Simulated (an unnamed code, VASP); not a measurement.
# Cross-check of BaCoS2 between VASP and the unnamed code, part 2 of 2

One calculation is typed for both programs; each brings its own data sets. How far apart do they land? The structure shown comes from an earlier run, which isn't shown and may have moved the atoms alone.

VASP 6.6.1 and the unnamed code.

So far: The starting structure; the unnamed code: elastic constants, PBEsol.

### Step 3. VASP: elastic constants, PBEsol

Level of this step: PBEsol, no spin polarisation; plane waves and PAW (Ba_sv, Co, S) (VASP).

The same cell, functional, mesh and smearing now go to VASP, with its own data sets.

Lines of VASP's logs that name or quote its potential files are left out.

Contents of INCAR:

```
SYSTEM = BaCoS2
PREC = Accurate
ENCUT = 600
EDIFF = 1E-08
NELM = 120
ISMEAR = 1
SIGMA = 0.25
LREAL = .FALSE.
ALGO = Normal
GGA = PS
NBANDS = 39
LASPH = .TRUE.
LORBIT = 11
LWAVE = .FALSE.
LCHARG = .FALSE.
ISIF = 3
IBRION = 6
NFREE = 2
POTIM = 0.015
NSW = 1
GGA_COMPAT = .FALSE.
KPAR = 2
```

Contents of POSCAR:

```
BaCoS2
1.0
    3.0352380797     -3.0352380797      0.0000000000
    3.0352380797      3.0352380797      0.0000000000
    0.0000000000      0.0000000000      8.7314685767
Ba Co S
2 2 4
Direct
    0.7500000000      0.2500000000      0.2018032582
    0.2500000000      0.7500000000      0.7981967418
    0.7500000000      0.2500000000      0.5875958925
    0.2500000000      0.7500000000      0.4124041075
    0.7500000000      0.2500000000      0.8423315164
    0.2500000000      0.7500000000      0.1576684836
    0.7500000000      0.7500000000      0.5000000000
    0.2500000000      0.2500000000      0.5000000000
```

Contents of KPOINTS:

```
Automatic mesh
0
Gamma
8 8 4
0 0 0
```

The projector-augmented-wave data sets are Ba_sv, Co and S (PBE family, release 64).

Launch:

```sh
$ mpirun -np 2 vasp_std
```

Numbers of over 12 decimals in the logs are rounded to 6 here.

What it wrote:

```text
[banner, memory and clock lines left out]
running    2 mpi-ranks, on    1 nodes
 distrk:  each k-point on    1 cores,    2 groups
 distr:  one band on    1 cores,    1 groups

 POSCAR found type information on POSCAR BaCoS
 POSCAR found :  3 types and       8 ions
|                                                                             |
|               ----> ADVICE to this user running VASP <----                  |
|                                                                             |
|     You enforced a specific xc type in the INCAR file but a different       |
|     [... a line on the potential file left out ...]
|     I HOPE YOU KNOW WHAT YOU ARE DOING!                                     |
|                                                                             |

 LDA part: xc-table for (Slater+PW92), standard interpolation
 POSCAR, INCAR and KPOINTS ok, starting setup
 FFT: planning ... GRIDC
 FFT: planning ... GRID_SOFT
 FFT: planning ... GRID
 WAVECAR not read
 entering main loop
       N       E                     dE             d eps       ncg     rms          rms(c)
DAV:   1     0.601494476921E+03    0.60149E+03   -0.28997E+04  3510   0.172E+03
DAV:   2     0.316299475922E+02   -0.56986E+03   -0.54273E+03  3670   0.392E+02
DAV:   3    -0.474337781991E+02   -0.79064E+02   -0.76104E+02  5182   0.152E+02
DAV:   4    -0.518817054336E+02   -0.44479E+01   -0.44000E+01  5056   0.335E+01
DAV:   5    -0.520608242583E+02   -0.17912E+00   -0.17895E+00  5546   0.621E+00    0.253E+01
DAV:   6    -0.700482514912E+02   -0.17987E+02   -0.16657E+02  4706   0.135E+02    0.509E+01
DAV:   7    -0.473081520961E+02    0.22740E+02   -0.46661E+01  4497   0.976E+01    0.138E+01
DAV:   8    -0.471159742431E+02    0.19218E+00   -0.21961E+01  5164   0.412E+01    0.696E+00
DAV:   9    -0.469575215566E+02    0.15845E+00   -0.16566E+00  5113   0.110E+01    0.222E+00
DAV:  10    -0.469288682051E+02    0.28653E-01   -0.12360E-01  5193   0.199E+00    0.125E+00
DAV:  11    -0.469269008963E+02    0.19673E-02   -0.24032E-02  5191   0.878E-01    0.359E-01
DAV:  12    -0.469269314689E+02   -0.30573E-04   -0.15860E-03  5097   0.421E-01    0.150E-01
DAV:  13    -0.469270465744E+02   -0.11511E-03   -0.38523E-04  5119   0.126E-01    0.447E-02
DAV:  14    -0.469270470772E+02   -0.50286E-06   -0.13716E-05  5193   0.284E-02    0.272E-02
DAV:  15    -0.469270482989E+02   -0.12216E-05   -0.77100E-06  5148   0.183E-02    0.706E-03
DAV:  16    -0.469270488373E+02   -0.53843E-06   -0.11364E-06  4897   0.895E-03    0.301E-03
DAV:  17    -0.469270490459E+02   -0.20858E-06   -0.15926E-07  4260   0.232E-03    0.157E-03
DAV:  18    -0.469270490874E+02   -0.41505E-07   -0.43450E-08  3904   0.104E-03    0.641E-04
DAV:  19    -0.469270490663E+02    0.21105E-07   -0.58685E-09  2665   0.856E-04    0.295E-04
DAV:  20    -0.469270490601E+02    0.62237E-08   -0.49049E-09  2644   0.370E-04
   1 F= -.46927049E+02 E0= -.46928685E+02  d E =0.490889E-02
[... from here on, the cycles between the ionic steps are left out ...]
   2 F= -.46921691E+02 E0= -.46923830E+02  d E =0.641803E-02
  23 F= -.46926515E+02 E0= -.46928152E+02  d E =0.491172E-02
  24 F= -.46925993E+02 E0= -.46927627E+02  d E =0.490278E-02
  25 F= -.46926027E+02 E0= -.46927668E+02  d E =0.492246E-02
  26 F= -.46926321E+02 E0= -.46927961E+02  d E =0.491895E-02
  27 F= -.46926321E+02 E0= -.46927961E+02  d E =0.491897E-02
  28 F= -.46926330E+02 E0= -.46927932E+02  d E =0.480450E-02
 Finite differences progress:
  Degree of freedom:  14/ 14
  Displacement:        1/  2
  Total:              27/ 28
 bond charge predicted
       N       E                     dE             d eps       ncg     rms          rms(c)
DAV:   1    -0.469229212236E+02    0.34088E-02   -0.73152E-01  6362   0.267E+00    0.298E-01
DAV:   2    -0.469287819921E+02   -0.58608E-02   -0.55696E-02  8414   0.182E+00    0.678E-01
DAV:   3    -0.469272332247E+02    0.15488E-02   -0.32379E-02  8641   0.176E+00    0.402E-01
DAV:   4    -0.469263774239E+02    0.85580E-03   -0.33842E-03  8831   0.582E-01    0.116E-01
DAV:   5    -0.469263416774E+02    0.35746E-04   -0.51357E-04  8934   0.163E-01    0.512E-02
DAV:   6    -0.469263370218E+02    0.46555E-05   -0.15097E-04  8533   0.149E-01    0.290E-02
DAV:   7    -0.469263303557E+02    0.66661E-05   -0.31610E-05  8782   0.702E-02    0.110E-02
DAV:   8    -0.469263303105E+02    0.45189E-07   -0.22033E-06  7141   0.773E-03    0.484E-03
DAV:   9    -0.469263300455E+02    0.26496E-06   -0.76153E-07  9337   0.639E-03    0.202E-03
DAV:  10    -0.469263300350E+02    0.10513E-07   -0.23430E-07  7857   0.254E-03    0.464E-04
DAV:  11    -0.469263300319E+02    0.31105E-08   -0.22540E-08  5713   0.766E-04
  29 F= -.46926330E+02 E0= -.46927932E+02  d E =0.480453E-02
 Finite differences progress:
  Degree of freedom:  14/ 14
  Displacement:        2/  2
  Total:              28/ 28
```

Parts of OUTCAR (step 3):

```text
ion  position               nearest neighbor table
   1  0.750  0.250  0.202-   6 3.06   6 3.06   6 3.06   6 3.06   5 3.14   3 3.37   7 3.37   8 3.37
                             8 3.37   7 3.37   4 3.55   4 3.55   4 3.55   4 3.55   2 4.65   2 4.65
   2  0.250  0.750  0.798-   5 3.06   5 3.06   5 3.06   5 3.06   6 3.14   4 3.37   8 3.37   8 3.37
                             7 3.37   7 3.37   3 3.55   3 3.55   3 3.55   3 3.55   1 4.65   1 4.65
   3  0.750  0.250  0.588-   5 2.22   7 2.28   8 2.28   7 2.28   8 2.28   1 3.37   2 3.55   2 3.55
                             2 3.55   2 3.55
   4  0.250  0.750  0.412-   6 2.22   7 2.28   8 2.28   8 2.28   7 2.28   2 3.37   1 3.55   1 3.55
                             1 3.55   1 3.55
   5  0.750  0.250  0.842-   3 2.22   2 3.06   2 3.06   2 3.06   2 3.06   1 3.14
   6  0.250  0.750  0.158-   4 2.22   1 3.06   1 3.06   1 3.06   1 3.06   2 3.14
   7  0.750  0.750  0.500-   3 2.28   4 2.28   3 2.28   4 2.28   1 3.37   1 3.37   2 3.37   2 3.37

  LATTYP: Found a simple tetragonal cell.
 ALAT       =     4.2924748573
 C/A-ratio  =     2.0341338894

 Subroutine GETGRP returns: Found 16 space group operations
 (whereof  4 operations were pure point group operations)

The static configuration has the point symmetry C_2h.
 The point group associated with its full space group is D_4h.

 Found     45 irreducible k-points:

   k-points           NKPTS =     45   k-points in BZ     NKDIM =     45   number of bands    NBANDS=     39

   dimension x,y,z NGX =    36 NGY =   36 NGZ =   70
   dimension x,y,z NGXF=    72 NGYF=   72 NGZF=  140

   ENCUT  =  600.0 eV  44.10 Ry    6.64 a.u.   8.57  8.57 17.44*2*pi/ulx,y,z

   NELECT =      62.0000    total number of electrons

 k-points in reciprocal lattice and weights: Automatic mesh
   0.00000000  0.00000000  0.00000000       0.004
   0.12500000  0.00000000  0.00000000       0.016
   0.25000000  0.00000000  0.00000000       0.016
   0.37500000  0.00000000  0.00000000       0.016
   0.50000000  0.00000000  0.00000000       0.008
   0.12500000  0.12500000  0.00000000       0.016
   0.25000000  0.12500000  0.00000000       0.031
   0.37500000  0.12500000  0.00000000       0.031
   0.50000000  0.12500000  0.00000000       0.016
[...]
0.50000000  0.37500000  0.50000000       0.016
   0.50000000  0.50000000  0.50000000       0.004

 average (electrostatic) potential at core
       1 -33.3687       2 -33.3766       3 -82.6925       4 -82.6992       5 -85.4544
       6 -85.4498       7 -87.1127       8 -87.1127

 E-fermi :   5.3196

 k-point     1 :       0.0000    0.0000    0.0000
  band No.  band energies     occupation
    ...
     26       4.3303      2.00000
     27       4.5816      2.00024
     28       5.0399      2.06693
     29       5.0441      2.06545
     30       5.1911      1.75515
     31       5.5810     -0.05848
     32       5.8611     -0.00902
     33       5.8893     -0.00587
     34       6.4629     -0.00000
     35       6.5496     -0.00000
    ...

 k-point     2 :       0.1250    0.0000    0.0000
  band No.  band energies     occupation
    ...
     27       4.5194      2.00006
     28       4.8399      2.02062
     29       5.0844      2.03563
     30       5.1469      1.91327
     31       5.2786      1.27309
     32       5.8469     -0.01106
[...]
1 f  =   10.071400 THz    63.280473 2PiTHz  335.945745 cm-1    41.651945 meV
             X         Y         Z           dx          dy          dz
      3.035238 -1.517619  1.762039    -0.000000    0.000000    0.014791
      3.035238  1.517619  6.969430     0.000000   -0.000000   -0.014791
      3.035238 -1.517619  5.130575    -0.000000    0.000000   -0.397168
      3.035238  1.517619  3.600894     0.000000    0.000000    0.397168
      3.035238 -1.517619  7.354791     0.000000    0.000000    0.584841
      3.035238  1.517619  1.376677     0.000000   -0.000000   -0.584841
      4.552857  0.000000  4.365734     0.000000    0.000000    0.000000
      1.517619  0.000000  4.365734     0.000000   -0.000000    0.000000

   2 f  =    9.110509 THz    57.243018 2PiTHz  303.893881 cm-1    37.678022 meV
             X         Y         Z           dx          dy          dz
      3.035238 -1.517619  1.762039     0.000000   -0.000000   -0.032029
      3.035238  1.517619  6.969430    -0.000000    0.000000   -0.032029
      3.035238 -1.517619  5.130575     0.000000   -0.000000   -0.463173
      3.035238  1.517619  3.600894     0.000000    0.000000   -0.463173
      3.035238 -1.517619  7.354791     0.000000   -0.000000    0.494568
      3.035238  1.517619  1.376677     0.000000    0.000000    0.494568
      4.552857  0.000000  4.365734     0.000000   -0.000000    0.199618
      1.517619  0.000000  4.365734    -0.000000    0.000000    0.199618

   3 f  =    8.469071 THz    53.212745 2PiTHz  282.497814 cm-1    35.025249 meV
             X         Y         Z           dx          dy          dz
      3.035238 -1.517619  1.762039     0.000000   -0.000000    0.000606
      3.035238  1.517619  6.969430    -0.000000    0.000000    0.000606
      3.035238 -1.517619  5.130575     0.000000   -0.000000    0.150363
      3.035238  1.517619  3.600894    -0.000000    0.000000    0.150363
      3.035238 -1.517619  7.354791     0.000000   -0.000000    0.375068
      3.035238  1.517619  1.376677    -0.000000    0.000000    0.375068
      4.552857  0.000000  4.365734     0.000000   -0.000000   -0.580271
      1.517619  0.000000  4.365734    -0.000000    0.000000   -0.580271

   4 f  =    8.279224 THz    52.019899 2PiTHz  276.165187 cm-1    34.240104 meV
             X         Y         Z           dx          dy          dz
      3.035238 -1.517619  1.762039     0.008172    0.023483    0.000000
      3.035238  1.517619  6.969430    -0.008172   -0.023483    0.000000
      3.035238 -1.517619  5.130575     0.069375    0.199349   -0.000000
      3.035238  1.517619  3.600894    -0.069375   -0.199349   -0.000000
      3.035238 -1.517619  7.354791     0.026550    0.076292    0.000000
      3.035238  1.517619  1.376677    -0.026550   -0.076292    0.000000
      4.552857  0.000000  4.365734    -0.632356   -0.220065   -0.000000
      1.517619  0.000000  4.365734     0.632356    0.220065   -0.000000

   5 f  =    8.279224 THz    52.019899 2PiTHz  276.165187 cm-1    34.240104 meV
             X         Y         Z           dx          dy          dz
      3.035238 -1.517619  1.762039     0.023483   -0.008172   -0.000000
      3.035238  1.517619  6.969430    -0.023483    0.008172    0.000000
      3.035238 -1.517619  5.130575     0.199349   -0.069375   -0.000000
      3.035238  1.517619  3.600894    -0.199349    0.069375   -0.000000
      3.035238 -1.517619  7.354791     0.076292   -0.026550   -0.000000
      3.035238  1.517619  1.376677    -0.076292    0.026550   -0.000000
      4.552857  0.000000  4.365734     0.220065   -0.632356    0.000000
      1.517619  0.000000  4.365734    -0.220065    0.632356    0.000000

   6 f  =    7.077483 THz    44.469136 2PiTHz  236.079415 cm-1    29.270104 meV
             X         Y         Z           dx          dy          dz
      3.035238 -1.517619  1.762039    -0.055829    0.074564   -0.000000
      3.035238  1.517619  6.969430    -0.055829    0.074564   -0.000000
      3.035238 -1.517619  5.130575     0.205744   -0.274788    0.000000
      3.035238  1.517619  3.600894     0.205744   -0.274788    0.000000
      3.035238 -1.517619  7.354791     0.164027   -0.219072   -0.000000
      3.035238  1.517619  1.376677     0.164027   -0.219072   -0.000000
      4.552857  0.000000  4.365734    -0.327505    0.437410   -0.000000
      1.517619  0.000000  4.365734    -0.327505    0.437410    0.000000

   7 f  =    7.077483 THz    44.469136 2PiTHz  236.079415 cm-1    29.270104 meV
             X         Y         Z           dx          dy          dz
      3.035238 -1.517619  1.762039    -0.074564   -0.055829   -0.000000
      3.035238  1.517619  6.969430    -0.074564   -0.055829    0.000000
      3.035238 -1.517619  5.130575     0.274788    0.205744    0.000000
      3.035238  1.517619  3.600894     0.274788    0.205744   -0.000000
      3.035238 -1.517619  7.354791     0.219072    0.164027   -0.000000
      3.035238  1.517619  1.376677     0.219072    0.164027   -0.000000
      4.552857  0.000000  4.365734    -0.437410   -0.327505   -0.000000
      1.517619  0.000000  4.365734    -0.437410   -0.327505   -0.000000

   8 f  =    6.480330 THz    40.717115 2PiTHz  216.160546 cm-1    26.800480 meV
             X         Y         Z           dx          dy          dz
      3.035238 -1.517619  1.762039     0.143320    0.213417   -0.000000
      3.035238  1.517619  6.969430    -0.143320   -0.213417    0.000000
      3.035238 -1.517619  5.130575    -0.059106   -0.088015   -0.000000
      3.035238  1.517619  3.600894     0.059106    0.088015    0.000000
      3.035238 -1.517619  7.354791     0.361184    0.537840   -0.000000
      3.035238  1.517619  1.376677    -0.361184   -0.537840   -0.000000
      4.552857  0.000000  4.365734     0.045067    0.030265    0.000000
      1.517619  0.000000  4.365734    -0.045067   -0.030265   -0.000000

   9 f  =    6.480330 THz    40.717115 2PiTHz  216.160546 cm-1    26.800480 meV
             X         Y         Z           dx          dy          dz
      3.035238 -1.517619  1.762039    -0.213417    0.143320   -0.000000
      3.035238  1.517619  6.969430     0.213417   -0.143320    0.000000
      3.035238 -1.517619  5.130575     0.088015   -0.059106    0.000000
      3.035238  1.517619  3.600894    -0.088015    0.059106   -0.000000
      3.035238 -1.517619  7.354791    -0.537840    0.361184    0.000000
      3.035238  1.517619  1.376677     0.537840   -0.361184   -0.000000
      4.552857  0.000000  4.365734     0.030265   -0.045067   -0.000000
      1.517619  0.000000  4.365734    -0.030265    0.045067    0.000000

  10 f  =    6.383648 THz    40.109642 2PiTHz  212.935573 cm-1    26.400634 meV
             X         Y         Z           dx          dy          dz
      3.035238 -1.517619  1.762039     0.000000   -0.000000   -0.000000
      3.035238  1.517619  6.969430     0.000000   -0.000000   -0.000000
      3.035238 -1.517619  5.130575     0.000000   -0.000000   -0.000000
      3.035238  1.517619  3.600894     0.000000   -0.000000    0.000000
      3.035238 -1.517619  7.354791    -0.000000    0.000000   -0.000000
      3.035238  1.517619  1.376677    -0.000000    0.000000    0.000000
      4.552857  0.000000  4.365734    -0.000000    0.000000   -0.707107
      1.517619  0.000000  4.365734    -0.000000    0.000000    0.707107

  11 f  =    6.339944 THz    39.835042 2PiTHz  211.477763 cm-1    26.219889 meV
             X         Y         Z           dx          dy          dz
      3.035238 -1.517619  1.762039     0.235728    0.113422   -0.000000
      3.035238  1.517619  6.969430     0.235728    0.113422   -0.000000
      3.035238 -1.517619  5.130575     0.175871    0.084622   -0.000000
      3.035238  1.517619  3.600894     0.175871    0.084622    0.000000
    [... 145 further lines ...]
      4.552857  0.000000  4.365734    -0.199395   -0.147767    0.000000
      1.517619  0.000000  4.365734    -0.199395   -0.147767    0.000000

 ELASTIC MODULI CONTR FROM IONIC RELAXATION (kBar)
 Direction    XX          YY          ZZ          XY          YZ          ZX
 --------------------------------------------------------------------------------
 XX         -79.8633    -79.8633    -84.7909     -0.0000     -0.0000     -0.0000
 YY         -79.8633    -79.8633    -84.7909     -0.0000     -0.0000     -0.0000
 ZZ         -84.7909    -84.7909   -288.3345     -0.0000     -0.0000      0.0000
 XY          -0.0000     -0.0000     -0.0000    -88.6652     -0.0000      0.0000
 YZ          -0.0000     -0.0000     -0.0000     -0.0000   -106.2468      0.0000
 ZX          -0.0000     -0.0000      0.0000      0.0000      0.0000   -106.2465
 --------------------------------------------------------------------------------

 TOTAL ELASTIC MODULI (kBar)
 Direction    XX          YY          ZZ          XY          YZ          ZX
 --------------------------------------------------------------------------------
 XX        1914.7871    358.6207    256.5413     -0.0000     -0.0000     -0.0000
 YY         358.6207   1914.7871    256.5413     -0.0000     -0.0000     -0.0000
 ZZ         256.5413    256.5413   1384.4978     -0.0000     -0.0000      0.0000
 XY          -0.0000     -0.0000     -0.0000    239.8774     -0.0000      0.0000
 YZ          -0.0000     -0.0000     -0.0000     -0.0000    230.9627      0.0000
 ZX          -0.0000     -0.0000      0.0000      0.0000      0.0000    230.9628
 --------------------------------------------------------------------------------

 total charge
# of ion       s       p       d       tot
------------------------------------------
    1        2.007   5.601   0.368   7.976
    2        2.007   5.601   0.368   7.976
    3        0.418   0.501   7.434   8.353
    4        0.418   0.501   7.434   8.353
    5        1.321   2.418   0.000   3.739
    6        1.321   2.418   0.000   3.739
    7        1.332   2.304   0.000   3.636
    8        1.332   2.304   0.000   3.636
--------------------------------------------------
tot         10.155  21.649  15.604  47.408
```

CONTCAR:

```
BaCoS2
   1.00000000000000
     3.0352380797000000   -3.0352380797000000    0.0000000000000000
     3.0352380797000000    3.0352380797000000    0.0000000000000000
     0.0000000000000000    0.0000000000000000    8.7314685766999993
  Ba              Co              S
     2     2     4
Direct
     0.7500000000000000    0.2500000000000000    0.2018032582000018
     0.2500000000000000    0.7500000000000000    0.7981967417999982
     0.7500000000000000    0.2500000000000000    0.5875958924999978
     0.2500000000000000    0.7500000000000000    0.4124041075000022
     0.7500000000000000    0.2500000000000000    0.8423315164000016
     0.2500000000000000    0.7500000000000000    0.1576684835999984
     0.7499999999999999    0.7499999999999999    0.4982820759339354
     0.2500000000000000    0.2500000000000000    0.5000000000000000
```

This run has no spin polarisation, so a moment on Co, if there is one, isn't seen. Harder data sets than Ba_sv exist (the GW ones), and pressures, volumes and forces can shift noticeably with them.

Levels, forces or a CONTCAR printed for this step are those of its last displaced cell, not of the structure at rest.

### Step 4. Comparison

Known differences besides the potentials themselves: the data sets hold 78 valence electrons in the unnamed code (on its default PAW (the set named soft_2) files) and 62 in VASP; the cutoff is 420 eV in the unnamed code and 600 eV in VASP; the unnamed code makes its cores anew for this functional, VASP keeps those of its PBE data sets; VASP takes each elastic constant from one size of strain, the unnamed code from those that its log lists. Total energies have different zeros and are not compared.

Compared:

```csv
quantity,unnamed code,VASP,difference
C11 (GPa),184.2,191.5,-3.80 %
C22 (GPa),184.2,191.5,-3.80 %
C33 (GPa),129.3,138.4,-6.62 %
C12 (GPa),36.6,35.9,+2.15 %
C13 (GPa),24.0,25.6,-6.28 %
C23 (GPa),24.0,25.6,-6.28 %
C44 (GPa),23.3,23.1,+0.94 %
C55 (GPa),23.3,23.1,+0.94 %
C66 (GPa),22.9,24.0,-4.39 %
```

### Step 5. Outcome

- difference in C33 (elastic constants, PBEsol): -6.6 %

The difference in C33 is -6.6 % (elastic constants, PBEsol), beyond the 5 % picked in this series as the mark of a large difference. The data sets hold unlike numbers of valence electrons (78 in the unnamed code and 62 in VASP), so part of the differences may come from the potentials. Such differences can come from data sets, numerical settings and the points named under the comparisons, not from the functional's error against experiment.

[Lines on the potential files, build, host, timing and source positions are cut from VASP's logs without a mark.]

[Logs are printed without paths, hosts, clocks, repeated set-up lines and the standing remarks that a program may print on its own settings, such as how far it seeks lower states.]

[Hosts, paths, dates, database ids (printed as entryN), source tags and the programs' standing remarks are cut or masked in the printed files.]

[VASP runs that did not converge can be left out without a line of their own.]
